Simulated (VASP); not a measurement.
# Dielectric function of KBr, part 3 of 3

What does the band structure of KBr give for its optical response? The cell is of the rock-salt type, one of the forms listed for this formula. The start is a cell from a database of measured crystal structures.

VASP 6.6.1, plane waves and PAW; the level of theory is named at each step.

So far, gap on the k-mesh (eV): step 2 (ground state) 4.43; step 3 (spectrum) 4.43. Also mean electronic dielectric tensor with local fields: step 4 (static response with local fields) 2.55.

## (5) Spectrum at r2SCAN

This step: r2SCAN; plane waves and PAW (Br, K_sv) (VASP 6.6.1).

The spectrum is made again with r2SCAN.

File INCAR:

```
SYSTEM = KBr
PREC = Accurate
ENCUT = 400
EDIFF = 1E-07
NELM = 100
ISMEAR = 0
SIGMA = 0.05
LREAL = .FALSE.
ALGO = Normal
METAGGA = R2SCAN
LASPH = .TRUE.
NBANDS = 40
LWAVE = .FALSE.
LCHARG = .FALSE.
KPAR = 4
LOPTICS = .TRUE.
NEDOS = 2000
CSHIFT = 0.1
```

File POSCAR:

```
KBr
1.0
    0.0000000000      3.3000000000      3.3000000000
    3.3000000000      0.0000000000      3.3000000000
    3.3000000000      3.3000000000      0.0000000000
Br K
1 1
Direct
    0.5000000000      0.5000000000      0.5000000000
    0.0000000000      0.0000000000      0.0000000000
```

File KPOINTS:

```
Automatic mesh
0
Gamma
9 9 9
0 0 0
```

The projector-augmented-wave data sets are Br and K_sv (PBE family, release 64).

The run is started by

```bash
$ mpirun -np 4 vasp_std
```

What it wrote:

```text
[banner, memory and clock lines left out]
running    4 mpi-ranks, on    1 nodes
 distrk:  each k-point on    1 cores,    4 groups
 distr:  one band on    1 cores,    1 groups

 POSCAR found type information on POSCAR BrK
 POSCAR found :  2 types and       2 ions
|                                                                             |
|               ----> ADVICE to this user running VASP <----                  |
|                                                                             |
|     You enforced a specific xc type in the INCAR file but a different       |
|     [... a line on the potential file left out ...]
|     I HOPE YOU KNOW WHAT YOU ARE DOING!                                     |
|                                                                             |

 LDA part: xc-table for (None), standard interpolation
 POSCAR, INCAR and KPOINTS ok, starting setup
 FFT: planning ... GRIDC
 FFT: planning ... GRID_SOFT
 FFT: planning ... GRID
 WAVECAR not read
 entering main loop
       N       E                     dE             d eps       ncg     rms          rms(c)
DAV:   1     0.838541235957E+02    0.83854E+02   -0.48564E+03  2800   0.295E+02
DAV:   2    -0.228858476908E+02   -0.10674E+03   -0.97866E+02  3448   0.113E+02
DAV:   3    -0.269262307927E+02   -0.40404E+01   -0.39972E+01  3776   0.188E+01
DAV:   4    -0.270133944854E+02   -0.87164E-01   -0.87066E-01  3592   0.234E+00
DAV:   5    -0.270148461493E+02   -0.14517E-02   -0.14516E-02  3560   0.258E-01    0.293E+00
DAV:   6    -0.232568172081E+02    0.37580E+01   -0.57219E-01  3928   0.317E+00    0.167E+00
DAV:   7    -0.232305597726E+02    0.26257E-01   -0.50739E-02  3528   0.100E+00    0.833E-01
DAV:   8    -0.232406296577E+02   -0.10070E-01   -0.93974E-03  3248   0.284E-01    0.502E-01
DAV:   9    -0.232467313935E+02   -0.61017E-02   -0.45032E-03  3056   0.246E-01    0.156E-01
DAV:  10    -0.232466165748E+02    0.11482E-03   -0.67343E-05  3328   0.323E-02    0.691E-02
DAV:  11    -0.232467433422E+02   -0.12677E-03   -0.82766E-05  3144   0.339E-02    0.456E-03
DAV:  12    -0.232467434097E+02   -0.67542E-07   -0.11394E-06  3576   0.349E-03    0.284E-03
DAV:  13    -0.232467433572E+02    0.52548E-07   -0.21015E-07  3208   0.165E-03
   1 F= -.23246743E+02 E0= -.23246743E+02  d E =-.862912E-11
 optical routines
 imaginary and real dielectric function
 direction            1
 direction            2
 direction            3
```

Elapsed: 31 s, on 4 MPI ranks of Intel Xeon 6975P-C (Granite Rapids), shared host; peak memory 0.82 GiB; 2 min of CPU time.

From OUTCAR (step 5):

```text
   NELECT =      16.0000    total number of electrons

 E-fermi :  -1.9457

 k-point     1 :       0.0000    0.0000    0.0000
  band No.  band energies     occupation
    ...
      4     -13.7365      2.00000
      5     -13.7365      2.00000
      6      -2.1483      2.00000
      7      -2.1483      2.00000
      8      -2.1483      2.00000
      9       2.9303      0.00000
     10       6.0869      0.00000
     11       6.0869      0.00000
     12       6.0869      0.00000
     13       7.0687      0.00000
    ...

  Total        0.0263936      0.0263936      0.0263936      0.0000000      0.0000000      0.0000000
  in kB        0.5883528      0.5883528      0.5883528      0.0000000      0.0000000      0.0000000
  external PRESSURE =       0.5883528 kB  Pullay stress =       0.0000000 kB

 POSITION                                       TOTAL-FORCE (eV/Angst)
 -----------------------------------------------------------------------------------
      3.30000      3.30000      3.30000        -0.000000      0.000000      0.000000
      0.00000      0.00000      0.00000         0.000000     -0.000000     -0.000000
 -----------------------------------------------------------------------------------
    total drift:                               -0.000000      0.000000      0.000000

  FREE ENERGIE OF THE ION-ELECTRON SYSTEM (eV)
  ---------------------------------------------------
  free  energy   TOTEN  =       -23.2467433572 eV

  energy  without entropy=      -23.2467433572  energy(sigma->0) =      -23.24674336

 plasma frequency squared (from intraband transitions) (eV^2)
  --------------------------------------------------------------------------------------
       0.000       0.000       0.000
      -0.000       0.000       0.000
       0.000      -0.000       0.000

[... 8 parts as in an earlier step ...]

[... 8 further parts left out ...]
```

The PAW data sets were made with PBE, which is usual practice but a small mismatch for other functionals.

This step gave:

```yaml
free_energy_toten: -23.25 eV
fermi_energy: -1.946 eV
pressure: 0.05884 GPa
gap_on_the_k_mesh: 5.079 eV
least_direct_gap_on_the_k_mesh: 5.079 eV
```

The imaginary dielectric function, xx has structure finer than the step of the table below, so its rows give means over 1 eV, whole bins alone (the curve runs from 0 to 25.0 eV). Peaks (eV: height): 7.5: 4.53, 8.7: 3.02, 10.2: 4.37, 10.7: 3.67, 15.7: 1.81, 22.0: 1.97, 23.5: 1.68.

Absorption under the direct gap is the tail of the CSHIFT broadening, and fine structure depends on the mesh. Imaginary dielectric function, xx against photon energy; means over each step:

```
photon energy (eV)  imaginary dielectric function, xx
                 1                            0.00393
                 2                            0.00877
                 3                             0.0161
                 4                             0.0315
                 5                              0.202
                 6                              0.751
                 7                               2.52
                 8                               3.29
                 9                               2.06
                10                               3.53
                11                               2.59
                12                              0.989
                13                              0.930
                14                              0.568
                15                              0.946
                16                               1.39
                17                              0.570
                18                              0.448
                19                              0.886
                20                              0.746
                21                              0.978
                22                               1.64
                23                               1.17
                24                               1.07
```

Table of real dielectric function, xx by photon energy:

```csv
photon energy (eV),"real dielectric function, xx"
0,2.63
1,2.65
2,2.71
3,2.83
4,3.05
5,3.56
6,4.14
7,4.40
8,2.07
9,1.78
10,1.99
11,-0.408
12,-0.0974
13,0.695
14,0.639
15,1.92
16,0.216
17,0.462
18,1.12
19,1.08
20,0.825
21,1.53
22,0.584
23,0.535
24,-0.0314
```

## (6) What came out

| Quantity | Value |
| --- | --- |
| PBE, independent particles | eps xx at zero frequency 2.82, centre of weight of eps2 xx, over the range kept, at 12.47 eV, mesh 9×9×9 |
| r2SCAN, independent particles | eps xx at zero frequency 2.63, centre of weight of eps2 xx, over the range kept, at 13.26 eV, mesh 9×9×9 |
| PBE, with local fields | eps 2.55, 2.55, 2.55 |

Local fields, and the bands above those summed, take the mean static value from 2.82 to 2.55. Excitons and quasiparticle shifts are absent, so the onset can't be set against measurement and its shape can differ. Spin-orbit coupling is left out; with Br in the cell it can split or shift band edges, by an amount that depends on which atoms form them and isn't tested here.

[Lines on the potential files, build, host, timing and source positions are cut from VASP's logs without a mark.]

[Logs are printed without paths, hosts, clocks, repeated set-up lines and the standing remarks that a program may print on its own settings, such as how far it seeks lower states.]

[Hosts, paths, dates, database ids (printed as entryN), source tags and the programs' standing remarks are cut or masked in the printed files.]
